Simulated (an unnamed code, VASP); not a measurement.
# Cross-check of CrSBr between VASP and the unnamed code

Aim: how closely do two programs agree when they are given the same cell, functional and k mesh?

Main program and level: unnamed code; plane waves, with VASP 6.6.1 beside it; single point at LDA, single point at PBEsol and single point at RPBE.

### Step 1. Set-up

The cell holds 6 atoms: 2 Br, 2 Cr and 2 S. Its edges and angles: a = 3.540 Å, b = 4.755 Å, c = 20.608 Å, α = 90.0°, β = 90.0°, γ = 90.0°. It derives from CrSBr. As first built, before any earlier steps moved the atoms (in the runner's words): kind sheets cut from a layered crystal; sheets 1. Vacuum lies along c.

### Step 2. VASP: single point, LDA

A single point gives forces, pressure and levels at one fixed geometry, so differences don't come from the geometry; what else differs is listed under the comparison.

Lines of VASP's logs that name or quote its potential files are left out.

File INCAR:

```
SYSTEM = CrSBr
PREC = Normal
ENCUT = 350
EDIFF = 1E-06
NELM = 120
ISMEAR = 0
SIGMA = 0.05
LREAL = .FALSE.
ALGO = Normal
GGA = CA
NBANDS = 32
ISPIN = 2
MAGMOM = 0 0 3 3 0 0
LASPH = .TRUE.
LMAXMIX = 4
LORBIT = 11
LWAVE = .FALSE.
LCHARG = .FALSE.
NCORE = 4
IDIPOL = 3
LDIPOL = .TRUE.
DIPOL = 0.5 0.5 0.5
LVHAR = .TRUE.
LVACPOTAV = .TRUE.
```

File POSCAR:

```
CrSBr
1.0
    3.5404561400      0.0000000000      0.0000000000
    0.0000000000      4.7554718500      0.0000000000
    0.0000000000      0.0000000000     20.6079277397
Br Cr S
2 2 2
Direct
    0.5000000000      0.5000000000      0.6360623880
    0.0000000000      0.0000000000      0.3639376120
    0.0000000000      0.5000000000      0.5493903630
    0.5000000000      0.0000000000      0.4506096370
    0.0000000000      0.0000000000      0.5287155500
    0.5000000000      0.5000000000      0.4712844500
```

File KPOINTS:

```
Automatic mesh
0
Gamma
2 2 1
0 0 0
```

The projector-augmented-wave data sets are Br, Cr and S (PBE family, release 64).

On the command line:

```sh
> mpirun -np 4 vasp_std
```

Numbers of over 12 decimals in the logs are rounded to 6 here.

The program printed:

```text
[banner, memory and clock lines left out]
running    4 mpi-ranks, on    1 nodes
 distrk:  each k-point on    4 cores,    1 groups
 distr:  one band on    4 cores,    1 groups

 POSCAR found type information on POSCAR BrCrS
 POSCAR found :  3 types and       6 ions
|                                                                             |
|               ----> ADVICE to this user running VASP <----                  |
|                                                                             |
|     You enforced a specific xc type in the INCAR file but a different       |
|     [... a line on the potential file left out ...]
|     I HOPE YOU KNOW WHAT YOU ARE DOING!                                     |
|                                                                             |

 LDA part: xc-table for (Slater(with rela. corr.)+CA(PZ))
 , standard interpolation
 POSCAR, INCAR and KPOINTS ok, starting setup
 FFT: planning ... GRIDC
 FFT: planning ... GRID_SOFT
 FFT: planning ... GRID
 WAVECAR not read
 entering main loop
       N       E                     dE             d eps       ncg     rms          rms(c)
DAV:   1     0.294671451462E+03    0.29467E+03   -0.10362E+04   512   0.684E+02
DAV:   2     0.161524855023E+02   -0.27852E+03   -0.25961E+03   560   0.194E+02
DAV:   3    -0.389567575644E+02   -0.55109E+02   -0.53143E+02   744   0.928E+01
DAV:   4    -0.416453656984E+02   -0.26886E+01   -0.26779E+01   672   0.288E+01
DAV:   5    -0.417386718637E+02   -0.93306E-01   -0.93257E-01   768   0.473E+00    0.191E+01
DAV:   6    -0.409175270138E+02    0.82114E+00   -0.32533E+01   776   0.606E+01    0.234E+01
DAV:   7    -0.379352921274E+02    0.29822E+01   -0.14448E+01   760   0.648E+01    0.878E+00
DAV:   8    -0.379883694514E+02   -0.53077E-01   -0.21228E+00   680   0.683E+00    0.418E+00
DAV:   9    -0.377370283458E+02    0.25134E+00   -0.36287E-01   816   0.843E+00    0.128E+00
DAV:  10    -0.377374122324E+02   -0.38389E-03   -0.89298E-02   824   0.178E+00    0.763E-01
DAV:  11    -0.377368634288E+02    0.54880E-03   -0.45498E-03   784   0.410E-01    0.268E-01
DAV:  12    -0.377366909308E+02    0.17250E-03   -0.11625E-03   840   0.439E-01    0.142E-01
DAV:  13    -0.377369007175E+02   -0.20979E-03   -0.47275E-04   816   0.126E-01    0.605E-02
DAV:  14    -0.377371395750E+02   -0.23886E-03   -0.47644E-05   768   0.603E-02    0.411E-02
[...]
DAV:  20    -0.377380120371E+02   -0.82478E-05   -0.36078E-07   408   0.385E-03    0.170E-03
DAV:  21    -0.377380200204E+02   -0.79833E-05   -0.22392E-07   440   0.201E-03    0.984E-04
DAV:  22    -0.377380281435E+02   -0.81231E-05   -0.23916E-07   432   0.182E-03    0.725E-04
DAV:  23    -0.377380339123E+02   -0.57689E-05   -0.13536E-07   424   0.132E-03    0.641E-04
DAV:  24    -0.377380373820E+02   -0.34697E-05   -0.76629E-08   424   0.103E-03    0.350E-04
DAV:  25    -0.377380405255E+02   -0.31435E-05   -0.46773E-08   424   0.919E-04    0.210E-04
DAV:  26    -0.377380423885E+02   -0.18630E-05   -0.32327E-08   408   0.677E-04    0.164E-04
DAV:  27    -0.377380433609E+02   -0.97237E-06   -0.18013E-08   400   0.503E-04
|                                                                             |
|           W    W    AA    RRRRR   N    N  II  N    N   GGGG   !!!           |
|           W    W   A  A   R    R  NN   N  II  NN   N  G    G  !!!           |
|           W    W  A    A  R    R  N N  N  II  N N  N  G       !!!           |
|           W WW W  AAAAAA  RRRRR   N  N N  II  N  N N  G  GGG   !            |
|           WW  WW  A    A  R   R   N   NN  II  N   NN  G    G                |
|           W    W  A    A  R    R  N    N  II  N    N   GGGG   !!!           |
|                                                                             |
|     Did not find any points to average over, which means that no vacuum     |
|     field-free region was found. Please increase the size of  your cell     |
|     in the dimension of the dipole correction to obtain accurate            |
|     workfunction values.                                                    |
|                                                                             |

   1 F= -.37738043E+02 E0= -.37738020E+02  d E =-.466956E-04  mag=     6.0000
```

Hardware: 4 MPI ranks of Intel Xeon 6975P-C (Granite Rapids), shared host.

From OUTCAR (step 2):

```text
ion  position               nearest neighbor table
   1  0.500  0.500  0.636-   3 2.51   3 2.51
   2  0.000  0.000  0.364-   4 2.51   4 2.51
   3  0.000  0.500  0.549-   6 2.39   6 2.39   5 2.42   5 2.42   1 2.51   1 2.51
   4  0.500  0.000  0.451-   5 2.39   5 2.39   6 2.42   6 2.42   2 2.51   2 2.51
   5  0.000  0.000  0.529-   4 2.39   4 2.39   3 2.42   3 2.42
   6  0.500  0.500  0.471-   3 2.39   3 2.39   4 2.42   4 2.42

  LATTYP: Found a simple orthorhombic cell.
 ALAT       =     3.5404561400
 B/A-ratio  =     1.3431805570
 C/A-ratio  =     5.8206984990

 Subroutine GETGRP returns: Found  8 space group operations
 (whereof  4 operations were pure point group operations)

The static configuration has the point symmetry C_2v.
 The point group associated with its full space group is D_2h.

 Found      4 irreducible k-points:

   k-points           NKPTS =      4   k-points in BZ     NKDIM =      4   number of bands    NBANDS=     32

   dimension x,y,z NGX =    16 NGY =   24 NGZ =   96
   dimension x,y,z NGXF=    32 NGYF=   48 NGZF=  192

   ENCUT  =  350.0 eV  25.72 Ry    5.07 a.u.   5.40  7.25 31.44*2*pi/ulx,y,z

   NELECT =      38.0000    total number of electrons

 k-points in reciprocal lattice and weights: Automatic mesh
   0.00000000  0.00000000  0.00000000       0.250
   0.50000000  0.00000000  0.00000000       0.250
   0.00000000  0.50000000  0.00000000       0.250
   0.50000000  0.50000000  0.00000000       0.250

 dipolmoment           0.000000      0.000000      0.000000 electrons x Angstroem

 average (electrostatic) potential at core
       1 -67.8025       2 -67.8025       3 -50.8027       4 -50.8027       5 -93.8559
       6 -93.8559

 E-fermi :  -2.4957

 spin component 1
 k-point     1 :       0.0000    0.0000    0.0000
  band No.  band energies     occupation
    ...
     18      -3.6034      1.00000
     19      -3.5598      1.00000
     20      -3.4008      1.00000
     21      -2.9241      1.00000
     22      -2.6079      0.99925
     23      -2.3820      0.00065
     24      -2.1668      0.00000
     25      -0.8656      0.00000
     26      -0.8101      0.00000
     27       1.9462      0.00000
    ...

 k-point     2 :       0.5000    0.0000    0.0000
  band No.  band energies     occupation
    ...
     18      -3.5803      1.00000
     19      -3.3568      1.00000
     20      -3.3568      1.00000
     21      -3.0318      1.00000
     22      -3.0318      1.00000
     23      -2.3583      0.00005
     24      -2.3583      0.00005
     25      -0.9519      0.00000
     26      -0.9519      0.00000
     27       2.6523      0.00000
    ...

 k-point     3 :       0.0000    0.5000    0.0000
  band No.  band energies     occupation
    ...
     18      -3.7748      1.00000
     19      -3.1111      1.00000
     20      -3.1111      1.00000
     21      -3.0461      1.00000
     22      -3.0461      1.00000
     23      -0.6201      0.00000
     24      -0.6201      0.00000
     25      -0.4051      0.00000
     26      -0.4051      0.00000
     27       2.8118      0.00000
    ...

 k-point     4 :       0.5000    0.5000    0.0000
  band No.  band energies     occupation
    ...
     18      -3.6104      1.00000
     19      -3.3329      1.00000
     20      -3.3329      1.00000
     21      -3.0555      1.00000
     22      -3.0555      1.00000
     23      -0.8262      0.00000
     24      -0.8262      0.00000
     25      -0.3955      0.00000
     26      -0.3955      0.00000
     27       3.2957      0.00000
    ...

 spin component 2
 k-point     1 :       0.0000    0.0000    0.0000
  band No.  band energies     occupation
    ...
     12      -4.9249      1.00000
     13      -4.6151      1.00000
     14      -4.1930      1.00000
     15      -3.3179      1.00000
     16      -3.2802      1.00000
     17      -1.7993      0.00000
     18      -1.7493      0.00000
     19      -1.6614      0.00000
     20      -0.9495      0.00000
     21      -0.8206      0.00000
    ...

 k-point     2 :       0.5000    0.0000    0.0000
  band No.  band energies     occupation
    ...
     12      -5.4420      1.00000
     13      -4.7115      1.00000
     14      -4.7115      1.00000
     15      -4.4246      1.00000
     16      -4.4246      1.00000
     17      -1.4931      0.00000
     18      -1.4931      0.00000
     19      -0.9938      0.00000
     20      -0.9938      0.00000
     21      -0.9574      0.00000
    ...

  Total       -1.5212043     -4.1526795     -5.0171080      0.0000000      0.0000000      0.0000000
  in kB       -7.0244281    -19.1757271    -23.1673777      0.0000000      0.0000000      0.0000000
  external PRESSURE =     -16.4558443 kB  Pullay stress =       0.0000000 kB

  energy-cutoff  :      350.00
  volume of cell :      346.97
      direct lattice vectors                 reciprocal lattice vectors
     3.540456140  0.000000000  0.000000000     0.282449481  0.000000000  0.000000000
     0.000000000  4.755471850  0.000000000     0.000000000  0.210284075  0.000000000
     0.000000000  0.000000000 20.607927740     0.000000000  0.000000000  0.048525015

 POSITION                                       TOTAL-FORCE (eV/Angst)
 -----------------------------------------------------------------------------------
      1.77023      2.37774     13.10793         0.000000      0.000000     -0.785353
      0.00000      0.00000      7.50000         0.000000      0.000000      0.785353
      0.00000      2.37774     11.32180         0.000000      0.000000      0.124751
      1.77023      0.00000      9.28613         0.000000      0.000000     -0.124751
      0.00000      0.00000     10.89573         0.000000      0.000000     -0.657088
      1.77023      2.37774      9.71220         0.000000      0.000000      0.657088
 -----------------------------------------------------------------------------------
    total drift:                                0.000000     -0.000000      0.000000

  FREE ENERGIE OF THE ION-ELECTRON SYSTEM (eV)
  ---------------------------------------------------
  free  energy   TOTEN  =       -37.7380433609 eV

  energy  without entropy=      -37.7379966653  energy(sigma->0) =      -37.73802001

 vacuum level on the upper side and lower side of the slab         3.318         3.318

 total charge
# of ion       s       p       d       tot
------------------------------------------
    1        1.602   3.213   0.020   4.834
    2        1.602   3.213   0.020   4.834
    3        0.352   0.521   4.248   5.122
    4        0.352   0.521   4.248   5.122
    5        1.316   2.375   0.000   3.691
    6        1.316   2.375   0.000   3.691
--------------------------------------------------
tot          6.539  12.219   8.536  27.293

 magnetization (x)
# of ion       s       p       d       tot
------------------------------------------
    1        0.001  -0.012   0.007  -0.004
    2        0.001  -0.012   0.007  -0.004
    3        0.038   0.045   2.844   2.927
    4        0.038   0.045   2.844   2.927
    5       -0.008  -0.088   0.000  -0.096
    6       -0.008  -0.088   0.000  -0.096
--------------------------------------------------
tot          0.061  -0.110   5.703   5.653

[... 2 further parts left out ...]
```

The magnetic state follows from one typed start and may not be the lowest. The PAW data sets were made with PBE, though LDA sets exist; this is a small mismatch. The data set Cr keeps the semicore shell frozen, which is cheaper and a little less accurate.

[end of part 1 of 3]

[Lines on the potential files, build, host, timing and source positions are cut from VASP's logs without a mark.]

[Logs are printed without paths, hosts, clocks, repeated set-up lines and the standing remarks that a program may print on its own settings, such as how far it seeks lower states.]

[Hosts, paths, dates, database ids (printed as entryN), source tags and the programs' standing remarks are cut or masked in the printed files.]

[VASP's PBE data sets in a run with another functional are called a small mismatch above; for pressures it isn't always small: they can move by 1 GPa and more.]
